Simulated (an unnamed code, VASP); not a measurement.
# BaMg2As2 (P-3m1) in two plane-wave programs, part 2 of 2

Wanted: the spread between two codes on one cell, functional and k mesh. The cell is taken from a series of runs on this material, whose earlier steps may have relaxed, scaled, displaced or heated it; both programs get it as it stands.

VASP 6.6.1 and the unnamed code.

So far: The starting structure; VASP: relaxation of cell and atoms, r2SCAN.

## Step 3: unnamed code: relaxation of cell and atoms, r2SCAN

Level of this step: the unnamed code beside VASP: Kohn-Sham DFT, plane waves, r2SCAN (unnamed code).

The unnamed code runs on its default PAW (the set named soft_2) files.

The same cell, functional, mesh and smearing now go to the unnamed code.

The input, input.yaml:

```yaml
crystal:
  lattice:
    - [4.4929836, 0.0, 0.0]
    - [-2.2464918, 3.8910379, 0.0]
    - [0.0, 0.0, 7.770056]
  atoms:
    - { symbol: Ba, position: [0.0, 0.0, 0.0] }
    - { symbol: Mg, position: [0.66666667, 0.33333333, 0.3772635] }
    - { symbol: Mg, position: [0.33333333, 0.66666667, 0.6227365] }
    - { symbol: As, position: [0.66666667, 0.33333333, 0.72476472] }
    - { symbol: As, position: [0.33333333, 0.66666667, 0.27523528] }
basis:
  ecutwfc: 500
  xc_grid: 2
hamiltonian:
  xc: r2scan
kpoints:
  mp_grid: { grid: [7, 7, 4] }
scf:
  occupations: { method: fermi_dirac, width: 0.01 }
  max_iter: 150
output:
  forces: true
  stress: true
relax:
  f_tol: 0.01
  max_steps: 60
  cell: {}
checkpoint:
  write: "../r2scan.run"
  compress: false
  write_wavefunctions: false
  write_every: 100000
```

On the command line:

```sh
$ dft run input.yaml --threads 1 --pin off --max-ram 2355MiB --backend cpu --events-out ev --progress --plain --runs-dir out
```

Numbers of over 12 decimals in the logs are rounded to 6 here.

The program printed:

```text
Engine: dft, aarch64-unknown-linux-gnu
Pseudopotentials: kind: paw
Pseudopotential: Ba, paw, valence charge 10, recommended cutoff 500 eV (meta_gga), Ba.paw
Pseudopotential: Mg, paw, valence charge 10, recommended cutoff 500 eV (meta_gga), Mg.paw
Pseudopotential: As, paw, valence charge 15, recommended cutoff 500 eV (meta_gga), As.paw
Functional definition: r2SCAN
  parameter k0 = 0.174
  parameter k1 = 0.065
  parameter a1 = 4.9479
  exchange = r2scan_x(k0 = k0, k1 = k1, a1 = a1)
  correlation = r2scan_c
Crystal: 5 atoms, lattice volume = 135.839 Å³
Basis set: ecut = 500 eV, 3479 PW (Γ), exchange–correlation on 72×72×120 points (8 copies of the dense FFT grid, shifted against one another)
Bands: 36, of which v1, the nominal top of the filled ones, is band 30 counted from 1 (29 counted from 0)
Symmetry: 12 space group operations
Space group: P-3m1 (ITA 164), of the structure as read, at distance tolerance 5.1e-5 Å
k-points: 28 of 196
Non-local potential: Ba, projectors of the file, l = 0: 3, l = 1: 2, l = 2: 2, l = 3: 2
Non-local potential: Mg, projectors of the file, l = 0: 3, l = 1: 2, l = 2: 1
Non-local potential: As, projectors of the file, l = 0: 2, l = 1: 2, l = 2: 3, l = 3: 1
PAW form: soft (Blöchl's): semilocal exchange-correlation on the pseudo side does not see the compensation charge
PAW frozen core: Ba, regenerated for the run's functional (the file was generated under x = pbe(κ = 0.804, μ = 0.219515), c = pbe(β = 0.066725))
PAW frozen core: Mg, regenerated for the run's functional (the file was generated under x = pbe(κ = 0.804, μ = 0.219515), c = pbe(β = 0.066725))
PAW frozen core: As, regenerated for the run's functional (the file was generated under x = pbe(κ = 0.804, μ = 0.219515), c = pbe(β = 0.066725))
PAW one-centre angular grid: Ba, 302 points (default); XC on 160 Gauss nodes
PAW one-centre angular grid: Mg, 302 points (default); XC on 224 Gauss nodes
PAW one-centre angular grid: As, 590 points (default); XC on 160 Gauss nodes
Initial density: superposition of atomic densities (neutral atoms: chi_scale 0, normalization atom), corrected by the library's trained network
Initial wavefunctions: pseudopotential atomic-orbital guess
Functional: x = r2scan, c = r2scan; τ floored in thin density (d = 2e-4 eV/Å³)
SCF iter   1: F=—  HF=-19552.116560 eV  |F-HF|=—  |Δ(HF+E_count)|=         —  Δρ=5.49e-3  dr2=5.52e-2  dr2_τ=1.00e-2  ethr=1.77e-3  ⟨swp⟩=8.4  Hψ=4611  notcnv=0
preconditioner: auto → Resta (q_TF=auto, 2.381 Å⁻¹)  ε∞=3.1  [insulator: Δε(μ)=1.557 eV  Ē_g=10.241 eV  σ=0.010 eV  W_gap=1.00  n_scr=34 (ndim 8)  ℏωp=14.9 eV  f_vac=0.021  D(μ)=0.00/eV (n_scr^D=0)  ε∞_Penn≈3.1]
SCF iter   2: F=—  HF=-19552.201402 eV  |F-HF|=—  |Δ(HF+E_count)|=   8.48e-2  Δρ=2.48e-3  dr2=1.05e-2  dr2_τ=3.22e-4  ethr=9.19e-5  ⟨swp⟩=3.1  Hψ=2279  notcnv=0  defer=38
SCF iter   3: F=—  HF=-19552.200855 eV  |F-HF|=—  |Δ(HF+E_count)|=   5.47e-4  Δρ=9.67e-4  dr2=1.68e-3  dr2_τ=5.14e-5  ethr=1.75e-5  ⟨swp⟩=4.0  Hψ=2039  notcnv=0  defer=10
automatic band count: iteration 3 solves 35 bands in place of 36: the levels show a gap, and the empty bands left out lie too high to hold charge; the band table lists the bands solved (type scf.n_extra_bands for more)
SCF iter   4: F=—  HF=-19552.201068 eV  |F-HF|=—  |Δ(HF+E_count)|=   2.12e-4  Δρ=3.14e-4  dr2=1.27e-4  dr2_τ=3.42e-6  ethr=2.80e-6  ⟨swp⟩=3.0  Hψ=1460  notcnv=0  defer=10
SCF iter   5: F=—  HF=-19552.201119 eV  |F-HF|=—  |Δ(HF+E_count)|=   5.18e-5  Δρ=8.63e-5  dr2=1.80e-5  dr2_τ=2.34e-7  ethr=2.12e-7  ⟨swp⟩=2.0  Hψ=1586  notcnv=0  defer=10
SCF iter   6: F=—  HF=-19552.201098 eV  |F-HF|=—  |Δ(HF+E_count)|=   2.18e-5  Δρ=2.21e-5  dr2=9.76e-7  dr2_τ=3.41e-8  ethr=3.00e-8  ⟨swp⟩=2.0  Hψ=1586  notcnv=0  defer=10
SCF iter   7: F=-19552.201098 eV  HF=-19552.201098 eV  |F-HF|=6.23e-8  |Δ(HF+E_count)|=   3.42e-7  Δρ=7.60e-6  dr2=8.98e-8  dr2_τ=4.08e-9  ethr=1.67e-10  ⟨swp⟩=3.8  Hψ=4537  notcnv=0
SCF 1 converged in 7 iterations: F = -19552.201098 eV  dr2 = 8.98e-8
  greatest PAW one-centre occupation: 1.000 electrons in one spin orbital (limit 2), on the Mg atom at site 2 (counted from 0), in its partial waves of l = 0
relax step   1: F+E_penalty+E_count = -19552.20109810 eV  Δ(F+E_penalty+E_count) = +0.000e0 eV  max|allowed force component| = 5.259e-2 eV/Å  Δτ_max = 0.0000 Å  P = -0.230 GPa  Ω = 135.839 Å³  (7 SCF iters, dr2 threshold 1.00e-7 eV, accepted)
[...]
relax step   2: F+E_penalty+E_count = -19552.20118234 eV  Δ(F+E_penalty+E_count) = -8.425e-5 eV  max|allowed force component| = 6.317e-2 eV/Å  Δτ_max = 0.0159 Å  P = +0.116 GPa  Ω = 134.740 Å³  energy of the carried Pulay correction = +9.987e-5 eV  (6 SCF iters, dr2 threshold 1.73e-7 eV, rejected (line search))
[...]
relax step   3: F+E_penalty+E_count = -19552.20210073 eV  Δ(F+E_penalty+E_count) = -1.003e-3 eV  max|allowed force component| = 1.085e-3 eV/Å  Δτ_max = 0.0076 Å  P = -0.004 GPa  Ω = 135.138 Å³  energy of the carried Pulay correction = +6.354e-5 eV  (8 SCF iters, accepted)
[...]
relax step   4: F+E_penalty+E_count = -19552.20203655 eV  Δ(F+E_penalty+E_count) = +6.418e-5 eV  max|allowed force component| = 1.085e-3 eV/Å  Δτ_max = 0.0000 Å  P = -0.004 GPa  Ω = 135.138 Å³  stress off target by 5.76e-3 GPa  SCF on the basis re-selected at this cell (its energy is not comparable with the rows above)  (5 SCF iters)
basis re-selected at this cell: Δ(F+E_penalty+E_count) = +6.418e-5 eV, ΔP = -0.000 GPa vs the last step (what re-selecting the basis moved, of the pressure what is left beyond the Pulay correction that the steps carried, after the strain that the cell walked since its last selection, with what the two solves' SCF thresholds leave and, on support functions, any second-order correction that the steps lacked; it is no m [...]
SCF converged after 5 iterations
Free energy (F): -19552.202037 eV
Harris-Foulkes:  -19552.202037 eV  (|F-HF|=2.18e-11)
Internal energy: -19552.202037 eV  (E = F + TS)
E sigma→0 (E₀):  -19552.202037 eV
Fermi energy:    7.626349 eV
--- Per-component energies (eV) ---
  E_band       = -1299.549131
  E_kinetic    = 527.862205
  E_local      = -7909.034404  (includes V_loc(G=0)·N_el)
  E_nonlocal   = -1092.978344
  E_hartree    = 3617.127078
  E_xc         = -361.826636
  E_vxc        = -397.130595  (∫ρ·V_xc dr)
  E_paw        = -9540.278679  (= ΣΔE_a)
  E_vpaw       = 316.621128  (= ΣTr[D̂ρ^β])
  E_aug_tail   = -0.000016  (compensation charges beyond the density's cutoff)
  E_vtau       = 20.856871  (kinetic-family band-sum trace: ∫τ·v_τ [+ j·A + Jᵃ·Aᵃ] dr)
  E_ewald      = -4790.176424
  E_core_change = -2.896816  (= ΣΔE_core)
  E_smearing   = -0.000000  (= −TS)
  E_closure    = 0.000000  (closes the sum)
  Σ components = -19552.202037   (vs F -19552.202037, Δ=0.00e0)
--- Forces (eV/Å), atoms counted from 1 ---
  atom   1  Ba     0.00000000     0.00000000     0.00000000
  atom   2  Mg    -0.00000000     0.00000000    -0.00108519
  atom   3  Mg     0.00000000    -0.00000000     0.00108519
  atom   4  As     0.00000000     0.00000000     0.00044035
  atom   5  As     0.00000000    -0.00000000    -0.00044035
  max |Σ_I F_I| component: 1.91e-17 eV/Å
--- Stress (GPa, compression-positive) ---
       -0.005758       0.000000       0.000000
        0.000000      -0.005758       0.000000
        0.000000       0.000000       0.000028
  P = ⅓ Tr σ = -0.0038 GPa (-0.038 kbar)
--- Relaxed structure (3 steps of the walk, 2 accepted, 1 SCFs on fresh bases) ---
  F+E_penalty+E_count = -19552.20203655 eV   max|allowed force component| = 1.085e-3 eV/Å   (the final SCF, on the basis selected at the relaxed cell)
  cell:  # Å, volume = 135.1384 Å³
    - [4.484802, 0.0, 0]
    - [-2.242401, 3.883952, 0]
    - [0, 0, 7.758214]
  atoms:
    - { symbol: Ba, position: [0, 0, 0] }
    - { symbol: Mg, position: [0.666667, 0.333333, 0.377492] }
    - { symbol: Mg, position: [0.333333, 0.666667, 0.622508] }
    - { symbol: As, position: [0.666667, 0.333333, 0.725746] }
    - { symbol: As, position: [0.333333, 0.666667, 0.274254] }
```

Elapsed: 58 s, on 1 thread of Arm Neoverse V1, shared host.

## Step 4: Side by side

Known differences besides the potentials themselves: VASP keeps PBE cores, the unnamed code makes them for the functional; the data sets hold 60 valence electrons in the unnamed code (on its default PAW (the set named soft_2) files) and 24 in VASP; the cutoff is 500 eV in the unnamed code and 660 eV in VASP; the unnamed code adds a Pulay correction to the stress that steers its cell, VASP none. Total energies have different zeros and are not compared.

Both answers:

```tsv
quantity	unnamed code	VASP	difference
volume (Å³)	135.14	135.63	-0.36 %
edge a after relaxation, in the typed setting (Å)	4.485	4.487	-0.05 %
edge c after relaxation, in the typed setting (Å)	7.758	7.779	-0.27 %
```

## Step 5: Results

| Quantity | Value |
| --- | --- |
| difference in volume (relaxation of cell and atoms, r2SCAN) | -0.36 % |

**Reading.** The difference in volume is -0.36 % (relaxation of cell and atoms, r2SCAN), within the 1.2 % picked in this series as the mark of a large difference, as far as the stopping tolerances let one tell. The data sets hold unlike numbers of valence electrons (60 in the unnamed code and 24 in VASP), so part of the differences may come from the potentials. Such differences can come from data sets, numerical settings and the points named under the comparisons, not from the functional's error against experiment.

[Lines on the potential files, build, host, timing and source positions are cut from VASP's logs without a mark.]

[Logs are printed without paths, hosts, clocks, repeated set-up lines and the standing remarks that a program may print on its own settings, such as how far it seeks lower states.]

[Hosts, paths, dates, database ids (printed as entryN), source tags and the programs' standing remarks are cut or masked in the printed files.]

[VASP runs that did not converge can be left out without a line of their own.]
